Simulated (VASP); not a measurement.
## What goes wrong when the modes of SmS are computed with a bad input

Some phonon runs on SmS get a fault in the input on purpose. Which of them show, and how? The starting structure is a computed structure from the Materials Project.

Main program and level: VASP 6.6.1; Kohn-Sham DFT with plane waves and PAW; LDA+U (Sm f 6 eV).

**1. Starting point**

The structure is cubic, space group Fm-3m (No. 225). The conventional cell has a = 5.662 Å, b = 5.662 Å, c = 5.662 Å, α = 90.00°, β = 90.00°, γ = 90.00°. Nearest to Sm lie 6 S at 2.83 Å. Nearest to S lie 6 Sm at 2.83 Å. Farther neighbours and most contacts between anions are not listed.

**2. Reference modes**

The cell comes from a relaxation at this level, not shown (48.94 Å³).

Input file INCAR:

```
SYSTEM = SmS
PREC = Accurate
ENCUT = 450
EDIFF = 1E-08
NELM = 100
ISMEAR = 1
SIGMA = 0.15
LREAL = .FALSE.
ALGO = Normal
GGA = CA
NBANDS = 18
ISPIN = 2
MAGMOM = 5 0
LDAU = .TRUE.
LDAUTYPE = 2
LDAUL = 3 -1
LDAUU = 6 0
LDAUJ = 0 0
LDAUPRINT = 1
LASPH = .TRUE.
LMAXMIX = 6
LORBIT = 11
LWAVE = .FALSE.
LCHARG = .FALSE.
KPAR = 2
IBRION = 6
NFREE = 2
POTIM = 0.015
NSW = 1
ISIF = 2
```

Input file POSCAR:

```
SmS
1.0
    0.0000000000      2.9031436860      2.9031436860
    2.9031436860      0.0000000000      2.9031436860
    2.9031436860      2.9031436860      0.0000000000
Sm S
1 1
Direct
    0.5000000000      0.5000000000      0.5000000000
    0.0000000000      0.0000000000      0.0000000000
```

Input file KPOINTS:

```
Automatic mesh
0
Gamma
12 12 12
0 0 0
```

Potentials, in the order of the species: Sm and S (PBE family, release 64).

Command:

```console
$ mpirun -np 2 vasp_std
```

The program printed:

```text
[banner, memory and clock lines left out]
running    2 mpi-ranks, on    1 nodes
 distrk:  each k-point on    1 cores,    2 groups
 distr:  one band on    1 cores,    1 groups

 POSCAR found type information on POSCAR SmS
 POSCAR found :  2 types and       2 ions
|                                                                             |
|               ----> ADVICE to this user running VASP <----                  |
|                                                                             |
|     You enforced a specific xc type in the INCAR file but a different       |
|     [... a line on the potential file left out ...]
|     I HOPE YOU KNOW WHAT YOU ARE DOING!                                     |
|                                                                             |

 LDA part: xc-table for (Slater(with rela. corr.)+CA(PZ))
 , standard interpolation
 POSCAR, INCAR and KPOINTS ok, starting setup
 FFT: planning ... GRIDC
 FFT: planning ... GRID_SOFT
 FFT: planning ... GRID
 WAVECAR not read
 entering main loop
       N       E                     dE             d eps       ncg     rms          rms(c)
DAV:   1     0.134360654410E+03    0.13436E+03   -0.74856E+03  6442   0.402E+03
DAV:   2     0.113379560491E+02   -0.12302E+03   -0.11208E+03  6514   0.329E+02
DAV:   3    -0.826062722560E+01   -0.19599E+02   -0.19146E+02  8352   0.133E+02
DAV:   4    -0.102501494486E+02   -0.19895E+01   -0.19345E+01 10044   0.330E+01
DAV:   5    -0.104021576170E+02   -0.15201E+00   -0.15153E+00  8864   0.818E+00    0.315E+01
DAV:   6    -0.174022441485E+02   -0.70001E+01   -0.19840E+01  8784   0.760E+01    0.290E+01
DAV:   7    -0.151977162194E+02    0.22045E+01   -0.11161E+01  6980   0.103E+02    0.169E+01
DAV:   8    -0.167575467890E+02   -0.15598E+01   -0.73690E+00  9226   0.358E+01    0.103E+01
DAV:   9    -0.170861220009E+02   -0.32858E+00   -0.56664E-01  8772   0.125E+01    0.699E+00
DAV:  10    -0.173773330439E+02   -0.29121E+00   -0.85789E-02  9570   0.496E+00    0.260E+00
DAV:  11    -0.174333496295E+02   -0.56017E-01   -0.20020E-02  9796   0.342E+00    0.168E+00
DAV:  12    -0.174404756882E+02   -0.71261E-02   -0.12425E-02  8886   0.212E+00    0.152E+00
DAV:  13    -0.174427356010E+02   -0.22599E-02   -0.31654E-03  9986   0.963E-01    0.134E+00
DAV:  14    -0.174427294838E+02    0.61173E-05   -0.35187E-04  7480   0.108E-01    0.137E+00
[...]
DAV:  19    -0.174443008802E+02    0.81635E-05   -0.89794E-06  9842   0.371E-02    0.523E-01
DAV:  20    -0.174443108260E+02   -0.99458E-05   -0.28647E-06  9638   0.288E-02    0.453E-01
DAV:  21    -0.174443110483E+02   -0.22230E-06   -0.12153E-06  9466   0.200E-02    0.377E-01
DAV:  22    -0.174443109207E+02    0.12754E-06   -0.33327E-06  9108   0.369E-02    0.201E-01
DAV:  23    -0.174443107838E+02    0.13692E-06   -0.38806E-07  9130   0.824E-03    0.173E-01
DAV:  24    -0.174443110639E+02   -0.28008E-06   -0.18256E-06  7930   0.183E-02    0.224E-02
DAV:  25    -0.174443111492E+02   -0.85256E-07   -0.37294E-07  9048   0.733E-03    0.138E-02
DAV:  26    -0.174443111546E+02   -0.54652E-08   -0.57707E-08  8224   0.398E-03
   1 F= -.17444311E+02 E0= -.17444833E+02  d E =0.156487E-02  mag=     5.9947
[...]
2 F= -.17443890E+02 E0= -.17444411E+02  d E =0.156286E-02  mag=     5.9948
[...]
3 F= -.17443890E+02 E0= -.17444411E+02  d E =0.156269E-02  mag=     5.9948
[...]
4 F= -.17443892E+02 E0= -.17444413E+02  d E =0.156289E-02  mag=     5.9948
 Finite differences progress:
  Degree of freedom:   2/  2
  Displacement:        1/  2
  Total:               3/  4
 bond charge predicted
       N       E                     dE             d eps       ncg     rms          rms(c)
DAV:   1    -0.174385407191E+02    0.53511E-02   -0.64950E-01 11788   0.309E+00    0.262E-01
DAV:   2    -0.174440936707E+02   -0.55530E-02   -0.59312E-02 21382   0.235E+00    0.178E-01
DAV:   3    -0.174439792772E+02    0.11439E-03   -0.10531E-03 17196   0.186E-01    0.889E-02
DAV:   4    -0.174438903795E+02    0.88898E-04   -0.40605E-04 19568   0.128E-01    0.698E-02
DAV:   5    -0.174438907940E+02   -0.41443E-06   -0.10432E-04 17916   0.574E-02    0.194E-02
DAV:   6    -0.174438918457E+02   -0.10518E-05   -0.25798E-05 21396   0.406E-02    0.202E-02
DAV:   7    -0.174438920167E+02   -0.17093E-06   -0.28070E-06 18868   0.974E-03    0.109E-02
DAV:   8    -0.174438918327E+02    0.18396E-06   -0.13983E-06 21840   0.123E-02    0.488E-03
DAV:   9    -0.174438918139E+02    0.18801E-07   -0.30588E-07 19598   0.491E-03    0.214E-03
DAV:  10    -0.174438918167E+02   -0.27494E-08   -0.10303E-07 20582   0.234E-03    0.129E-03
DAV:  11    -0.174438918180E+02   -0.13783E-08   -0.14892E-08 14178   0.146E-03
   5 F= -.17443892E+02 E0= -.17444413E+02  d E =0.156276E-02  mag=     5.9948
 Finite differences progress:
  Degree of freedom:   2/  2
  Displacement:        2/  2
  Total:               4/  4
```

Run time: 5.3 min. Hardware: 2 MPI ranks of AMD EPYC 9R45, shared host; peak memory 0.8 GiB; 11 min of CPU time.

The logs omit lines about the potential files and the build; timing stands in the text.

From OUTCAR (step 2):

```text
ion  position               nearest neighbor table
   1  0.500  0.500  0.500-   2 2.90   2 2.90   2 2.90   2 2.90   2 2.90   2 2.90
   2  0.000  0.000  0.000-   1 2.90   1 2.90   1 2.90   1 2.90   1 2.90   1 2.90

  LATTYP: Found a face centered cubic cell.
 ALAT       =     5.8062873720

 Subroutine GETGRP returns: Found 48 space group operations
 (whereof 48 operations were pure point group operations)

The static configuration has the point symmetry O_h .

 Found     72 irreducible k-points:

   k-points           NKPTS =     72   k-points in BZ     NKDIM =     72   number of bands    NBANDS=     18

   dimension x,y,z NGX =    28 NGY =   28 NGZ =   28
   dimension x,y,z NGXF=    56 NGYF=   56 NGZF=   56

   ENCUT  =  450.0 eV  33.07 Ry    5.75 a.u.   7.10  7.10  7.10*2*pi/ulx,y,z

   NELECT =      22.0000    total number of electrons

 k-points in reciprocal lattice and weights: Automatic mesh
   0.00000000  0.00000000  0.00000000       0.001
   0.08333333  0.00000000  0.00000000       0.005
   0.16666667  0.00000000  0.00000000       0.005
   0.25000000  0.00000000  0.00000000       0.005
   0.33333333  0.00000000  0.00000000       0.005
   0.41666667  0.00000000  0.00000000       0.005
   0.50000000  0.00000000  0.00000000       0.002
   0.08333333  0.08333333  0.00000000       0.003
   0.16666667  0.08333333  0.00000000       0.014
[...]
-0.33333333  0.50000000  0.16666667       0.007
  -0.25000000  0.50000000  0.25000000       0.003

atom =   1  type =  1  l = 3

 onsite density matrix

spin component  1

  0.9552  0.0000 -0.0088 -0.0000  0.0000 -0.0000  0.0000
  0.0000  0.0004 -0.0000 -0.0000 -0.0000 -0.0000  0.0000
 -0.0088 -0.0000  0.9598 -0.0000 -0.0000 -0.0000  0.0000
 -0.0000 -0.0000 -0.0000  0.9484  0.0000  0.0000 -0.0000
  0.0000 -0.0000 -0.0000  0.0000  0.9598  0.0000  0.0088
 -0.0000 -0.0000 -0.0000  0.0000  0.0000  0.9666 -0.0000
  0.0000  0.0000  0.0000 -0.0000  0.0088 -0.0000  0.9552

spin component  2

  0.0026  0.0000  0.0012  0.0000  0.0000  0.0000 -0.0000
  0.0000  0.0000 -0.0000 -0.0000  0.0000 -0.0000  0.0000
  0.0012 -0.0000  0.0019  0.0000  0.0000  0.0000 -0.0000
  0.0000 -0.0000  0.0000  0.0035 -0.0000 -0.0000 -0.0000
  0.0000  0.0000  0.0000 -0.0000  0.0019 -0.0000 -0.0012
  0.0000 -0.0000  0.0000 -0.0000 -0.0000  0.0010 -0.0000
 -0.0000  0.0000 -0.0000 -0.0000 -0.0012 -0.0000  0.0026

 occupancies and eigenvectors

  o =  0.0000  v =  0.0000  0.0000  0.0000  0.0000  0.0000  0.0000  0.0000 -0.0000  1.0000  0.0000  0.0000 -0.0000  0.0000 -0.0000      0.0000  0.0000  0.0000  0.0000  0.0000  0.0000  0.0000  0.0000  0.0000  0.0000  0.0000  0.0000  0.0000  0.0000
  o =  0.0004  v =  0.0000  1.0000  0.0000  0.0000 -0.0000 -0.0000 -0.0000  0.0000  0.0000  0.0000  0.0000  0.0000  0.0000  0.0000      0.0000  0.0000  0.0000  0.0000  0.0000  0.0000  0.0000  0.0000  0.0000  0.0000  0.0000  0.0000  0.0000  0.0000
  o =  0.0010  v =  0.0000  0.0000  0.0000  0.0000  0.0000  0.0000  0.0000  0.0000  0.0000 -0.0000  0.0000  0.7906  0.0000  0.6124      0.0000  0.0000  0.0000  0.0000  0.0000  0.0000  0.0000  0.0000  0.0000  0.0000  0.0000  0.0000  0.0000  0.0000
  o =  0.0010  v =  0.0000  0.0000  0.0000  0.0000  0.0000  0.0000  0.0000  0.6122  0.0000 -0.7907  0.0000 -0.0000  0.0003 -0.0000      0.0000  0.0000  0.0000  0.0000  0.0000  0.0000  0.0000  0.0000  0.0000  0.0000  0.0000  0.0000  0.0000  0.0000
  o =  0.0010  v =  0.0000  0.0000  0.0000  0.0000  0.0000  0.0000  0.0000  0.0002  0.0000 -0.0003 -0.0002  0.0000 -1.0000  0.0000      0.0000  0.0000  0.0000  0.0000  0.0000  0.0000  0.0000  0.0000  0.0000  0.0000  0.0000  0.0000  0.0000  0.0000
  o =  0.0035  v =  0.0000  0.0000  0.0000  0.0000  0.0000  0.0000  0.0000  0.0103 -0.0000  0.0080 -0.9999  0.0000  0.0002 -0.0000      0.0000  0.0000  0.0000  0.0000  0.0000  0.0000  0.0000  0.0000  0.0000  0.0000  0.0000  0.0000  0.0000  0.0000
  o =  0.0035  v =  0.0000  0.0000  0.0000  0.0000  0.0000  0.0000  0.0000  0.7906 -0.0000  0.6121  0.0130 -0.0000 -0.0000  0.0000      0.0000  0.0000  0.0000  0.0000  0.0000  0.0000  0.0000  0.0000  0.0000  0.0000  0.0000  0.0000  0.0000  0.0000
  o =  0.0035  v =  0.0000  0.0000  0.0000  0.0000  0.0000  0.0000  0.0000  0.0000  0.0000  0.0000  0.0000  0.6124 -0.0000 -0.7906      0.0000  0.0000  0.0000  0.0000  0.0000  0.0000  0.0000  0.0000  0.0000  0.0000  0.0000  0.0000  0.0000  0.0000
  o =  0.9484  v =  0.0000  0.0000  0.0000  0.0000 -0.6124 -0.0000  0.7906  0.0000  0.0000  0.0000  0.0000  0.0000  0.0000  0.0000      0.0000  0.0000  0.0000  0.0000  0.0000  0.0000  0.0000  0.0000  0.0000  0.0000  0.0000  0.0000  0.0000  0.0000
  o =  0.9484  v =  0.0004 -0.0000  0.0003  1.0000  0.0000 -0.0004 -0.0000  0.0000  0.0000  0.0000  0.0000  0.0000  0.0000  0.0000      0.0000  0.0000  0.0000  0.0000  0.0000  0.0000  0.0000  0.0000  0.0000  0.0000  0.0000  0.0000  0.0000  0.0000
  o =  0.9484  v =  0.7908 -0.0000  0.6121 -0.0006  0.0000  0.0000 -0.0000  0.0000  0.0000  0.0000  0.0000  0.0000  0.0000  0.0000      0.0000  0.0000  0.0000  0.0000  0.0000  0.0000  0.0000  0.0000  0.0000  0.0000  0.0000  0.0000  0.0000  0.0000
  o =  0.9666  v = -0.6118 -0.0000  0.7904  0.0000  0.0000  0.0315  0.0000  0.0000  0.0000  0.0000  0.0000  0.0000  0.0000  0.0000      0.0000  0.0000  0.0000  0.0000  0.0000  0.0000  0.0000  0.0000  0.0000  0.0000  0.0000  0.0000  0.0000  0.0000
  o =  0.9666  v = -0.0193 -0.0000  0.0249 -0.0004  0.0000 -0.9995  0.0000  0.0000  0.0000  0.0000  0.0000  0.0000  0.0000  0.0000      0.0000  0.0000  0.0000  0.0000  0.0000  0.0000  0.0000  0.0000  0.0000  0.0000  0.0000  0.0000  0.0000  0.0000
  o =  0.9666  v = -0.0000 -0.0000  0.0000 -0.0000 -0.7906 -0.0000 -0.6124  0.0000  0.0000  0.0000  0.0000  0.0000  0.0000  0.0000      0.0000  0.0000  0.0000  0.0000  0.0000  0.0000  0.0000  0.0000  0.0000  0.0000  0.0000  0.0000  0.0000  0.0000

 average (electrostatic) potential at core
       1 -37.5929       2 -87.1684

 E-fermi :   4.0288

 spin component 1
 k-point     1 :       0.0000    0.0000    0.0000
  band No.  band energies     occupation
    ...
      7       1.5923      1.00000
      8       1.5923      1.00000
      9       3.2728      1.00000
     10       3.2729      1.00000
     11       3.2729      1.00000
     12       4.1905     -0.03143
     13       4.1905     -0.03143
     14       4.1906     -0.03147
     15       5.6161     -0.00000
     16       5.6172     -0.00000
    ...

 k-point     2 :       0.0833    0.0000    0.0000
  band No.  band energies     occupation
    ...
      8       1.5112      1.00000
      9       3.2582      1.00000
     10       3.2582      1.00000
     11       3.2733      1.00000
     12       4.0177      0.56225
     13       4.0649      0.30281
     14       4.0657      0.29860
     15       5.6774     -0.00000
     16       5.7710     -0.00000
     17       5.7711     -0.00000
    ...

 k-point     3 :       0.1667    0.0000    0.0000
  band No.  band energies     occupation
    ...
     10       3.2224      1.00000
     11       3.2744      1.00000
     12       3.7778      1.01972
     13       3.8497      1.03531
     14       3.8500      1.03528
     15       5.7941     -0.00000
     16       6.1718     -0.00000
     17       6.1719     -0.00000
     18       7.2809      0.00000

 k-point     4 :       0.2500    0.0000    0.0000
  band No.  band energies     occupation
    ...
     10       3.1823      1.00000
     11       3.2759      1.00000
     12       3.6167      1.00036
     13       3.6873      1.00296
     14       3.6874      1.00297
     15       6.0468     -0.00000
     16       6.7660     -0.00000
     17       6.7660     -0.00000
     18       8.2717      0.00000

 k-point     5 :       0.3333    0.0000    0.0000
  band No.  band energies     occupation
    ...
     10       3.1493      1.00000
     11       3.2774      1.00000
     12       3.5248      1.00001
     13       3.5904      1.00014
     14       3.5905      1.00014
     15       6.4836     -0.00000
     16       7.5009      0.00000
     17       7.5009      0.00000
     18       8.8885      0.00000

 k-point     6 :       0.4167    0.0000    0.0000
  band No.  band energies     occupation
    ...
     10       3.1286      1.00000
     11       3.2784      1.00000
     12       3.4802      1.00000
     13       3.5411      1.00002
     14       3.5412      1.00002
     15       7.1001      0.00000
     16       8.2429      0.00000
     17       8.2431      0.00000
     18       8.6553      0.00000

  Total        0.0173097      0.0109661      0.0109661      0.0000000      0.0000000     -0.0000000
  in kB        0.5667132      0.3590280      0.3590280      0.0000000      0.0000000     -0.0000000
  external PRESSURE =       0.4282564 kB  Pullay stress =       0.0000000 kB

  energy-cutoff  :      450.00
  volume of cell :       48.94
      direct lattice vectors                 reciprocal lattice vectors
     0.000000000  2.903143686  2.903143686    -0.172227094  0.172227094  0.172227094
     2.903143686  0.000000000  2.903143686     0.172227094 -0.172227094  0.172227094
     2.903143686  2.903143686  0.000000000     0.172227094  0.172227094 -0.172227094

 POSITION                                       TOTAL-FORCE (eV/Angst)
 -----------------------------------------------------------------------------------
      2.90314      2.90314      2.90314        -0.055935      0.000000      0.000000
     -0.01500      0.00000      0.00000         0.055935      0.000000      0.000000
 -----------------------------------------------------------------------------------
    total drift:                               -0.000079     -0.000000     -0.000000

  FREE ENERGIE OF THE ION-ELECTRON SYSTEM (eV)
  ---------------------------------------------------
  free  energy   TOTEN  =       -17.4438918180 eV

  energy  without entropy=      -17.4454545810  energy(sigma->0) =      -17.44441274

 Eigenvectors and eigenvalues of the dynamical matrix
 ----------------------------------------------------

   1 f  =    5.874101 THz    36.908066 2PiTHz  195.938921 cm-1    24.293319 meV
             X         Y         Z           dx          dy          dz
      2.903144  2.903144  2.903144     0.000000    0.419560    0.000000
      0.000000  0.000000  0.000000     0.000000   -0.907728    0.000000

   2 f  =    5.874101 THz    36.908066 2PiTHz  195.938921 cm-1    24.293319 meV
             X         Y         Z           dx          dy          dz
      2.903144  2.903144  2.903144     0.000000    0.000000   -0.419560
      0.000000  0.000000  0.000000     0.000000    0.000000    0.907728

   3 f  =    5.874101 THz    36.908066 2PiTHz  195.938921 cm-1    24.293319 meV
             X         Y         Z           dx          dy          dz
      2.903144  2.903144  2.903144     0.419560   -0.000000    0.000000
      0.000000  0.000000  0.000000    -0.907728   -0.000000    0.000000

   4 f/i=    0.001970 THz     0.012377 2PiTHz    0.065705 cm-1     0.008146 meV
             X         Y         Z           dx          dy          dz
      2.903144  2.903144  2.903144    -0.009630   -0.774424   -0.473439
      0.000000  0.000000  0.000000    -0.004451   -0.357946   -0.218828

   5 f/i=    0.001970 THz     0.012377 2PiTHz    0.065705 cm-1     0.008146 meV
             X         Y         Z           dx          dy          dz
      2.903144  2.903144  2.903144     0.866739    0.132742   -0.234761
      0.000000  0.000000  0.000000     0.400615    0.061354   -0.108509

   6 f/i=    0.001970 THz     0.012377 2PiTHz    0.065705 cm-1     0.008146 meV
             X         Y         Z           dx          dy          dz
      2.903144  2.903144  2.903144     0.269519   -0.454551    0.738046
      0.000000  0.000000  0.000000     0.124574   -0.210098    0.341132

 ELASTIC MODULI CONTR FROM IONIC RELAXATION (kBar)
 Direction    XX          YY          ZZ          XY          YZ          ZX
 --------------------------------------------------------------------------------
 XX           0.0000      0.0000      0.0000      0.0000      0.0000      0.0000
 YY           0.0000      0.0000      0.0000      0.0000      0.0000      0.0000
 ZZ           0.0000      0.0000      0.0000      0.0000      0.0000      0.0000
 XY           0.0000      0.0000      0.0000      0.0000      0.0000      0.0000
 YZ           0.0000      0.0000      0.0000      0.0000      0.0000      0.0000
 ZX           0.0000      0.0000      0.0000      0.0000      0.0000      0.0000
 --------------------------------------------------------------------------------

 total charge
# of ion       s       p       d       f       tot
--------------------------------------------------
    1        2.018   5.652   0.320   5.750  13.741
    2        1.311   2.427   0.000   0.000   3.739
--------------------------------------------------
tot          3.330   8.079   0.320   5.750  17.479

 magnetization (x)
# of ion       s       p       d       f       tot
--------------------------------------------------
    1       -0.012  -0.070   0.064   5.724   5.706
    2       -0.007  -0.057   0.000   0.000  -0.063
--------------------------------------------------
tot         -0.018  -0.127   0.064   5.724   5.643

[... 6 further parts left out ...]
```

The last energy, forces, stress and levels in OUTCAR belong to the last displaced cell, not to the cell of POSCAR. DFT+U on an f shell has many metastable occupations, and no search among them was made. The PAW data sets were made with PBE, a small mismatch for LDA.

Reference: the zone-centre mode is T1u 195.9 cm⁻¹.

[end of part 1 of 2]

[Lines on the potential files, build, host, timing and source positions are cut from VASP's logs without a mark.]

[Logs are printed without paths, hosts, clocks, repeated set-up lines and the standing remarks that a program may print on its own settings, such as how far it seeks lower states.]

[Hosts, paths, dates, database ids (printed as entryN), source tags and the programs' standing remarks are cut or masked in the printed files.]
